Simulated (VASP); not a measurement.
The system is TaAgO3.

```
CELL_PARAMETERS angstrom
2.76405 1.59583 4.57197
-2.76405 1.59583 4.57197
0.00000 -3.19165 4.57197
ATOMIC_POSITIONS crystal
Ta 0.00000 0.00000 0.00000
Ta 0.50000 0.50000 0.50000
Ag 0.24920 0.24920 0.24920
Ag 0.74920 0.74920 0.74920
O 0.81080 0.70090 0.24130
O 0.24130 0.81080 0.70090
O 0.70090 0.24130 0.81080
O 0.74130 0.20090 0.31080
O 0.20090 0.31080 0.74130
O 0.31080 0.74130 0.20090
```

- Program: VASP 6.6.1
- Task: relaxation of cell and atoms
- Functional: PBEsol
- Potentials or basis: VASP PAW PBE potentials, release 64 (Ta_pv, Ag, O)
- Cutoff: 600 eV
- k mesh: 6 × 6 × 6
- Occupations: gaussian, width 0.03 eV
- Spin: no spin polarisation

At the start: pressure 0.6 GPa; volume 12.10 Å³/atom.

Problem. How do energy, volume and symmetry change on relaxing?

Solution. Over 18 steps the energy falls by 15.9 meV/atom and the volume is 11.96 Å³/atom (-1.1 %); space group R-3c (No. 167, to 0.05 Å).

The path:
```csv
step,energy change (eV),largest force (eV/Å),pressure (GPa),volume (Å³)
1,0.0000,0.7967,0.58,121.00
2,-0.1096,0.1709,-1.98,121.77
3,-0.1119,0.1127,-2.31,121.92
4,-0.1071,0.2797,3.31,118.93
5,-0.1239,0.1700,0.18,120.53
6,-0.1326,0.1457,0.24,120.36
7,-0.1484,0.1271,0.52,119.85
8,-0.1273,0.2960,1.32,118.82
9,-0.1501,0.1468,0.70,119.64
10,-0.1547,0.0821,-0.76,120.21
11,-0.1547,0.0824,-0.77,120.21
12,-0.1584,0.0104,-0.24,119.80
13,-0.1587,0.0183,-0.06,119.66
14,-0.1590,0.0087,0.07,119.59
15,-0.1590,0.0097,0.21,119.51
16,-0.1590,0.0062,0.15,119.53
17,-0.1591,0.0098,-0.16,119.69
18,-0.1591,0.0068,-0.01,119.62
```

Final structure:
```cif
data_structure
_symmetry_space_group_name_H-M 'P 1'
_symmetry_Int_Tables_number 1
_cell_length_a 5.5866
_cell_length_b 5.5866
_cell_length_c 5.5866
_cell_angle_alpha 58.697
_cell_angle_beta 58.697
_cell_angle_gamma 58.697
_cell_volume 119.62
loop_
_atom_site_label
_atom_site_type_symbol
_atom_site_fract_x
_atom_site_fract_y
_atom_site_fract_z
_atom_site_occupancy
Ta1 Ta 0.00066 0.00066 0.00066 1
Ta2 Ta 0.50066 0.50066 0.50066 1
Ag1 Ag 0.25020 0.25020 0.25020 1
Ag2 Ag 0.75020 0.75020 0.75020 1
O1 O 0.81958 0.68152 0.25024 1
O2 O 0.25024 0.81958 0.68152 1
O3 O 0.68152 0.25024 0.81958 1
O4 O 0.75024 0.18152 0.31958 1
O5 O 0.18152 0.31958 0.75024 1
O6 O 0.31958 0.75024 0.18152 1
```

Caveat: the PAW data sets were made with another functional, which shifts forces and pressure a little.

Run time: the PBEsol cell relaxation behind this (10 atoms in its input) needed 8.7 min on 4 MPI ranks of Intel Xeon 6975P-C (Granite Rapids). Command: `mpirun -np 4 vasp_std > vasp.out`. The host was shared with other jobs.
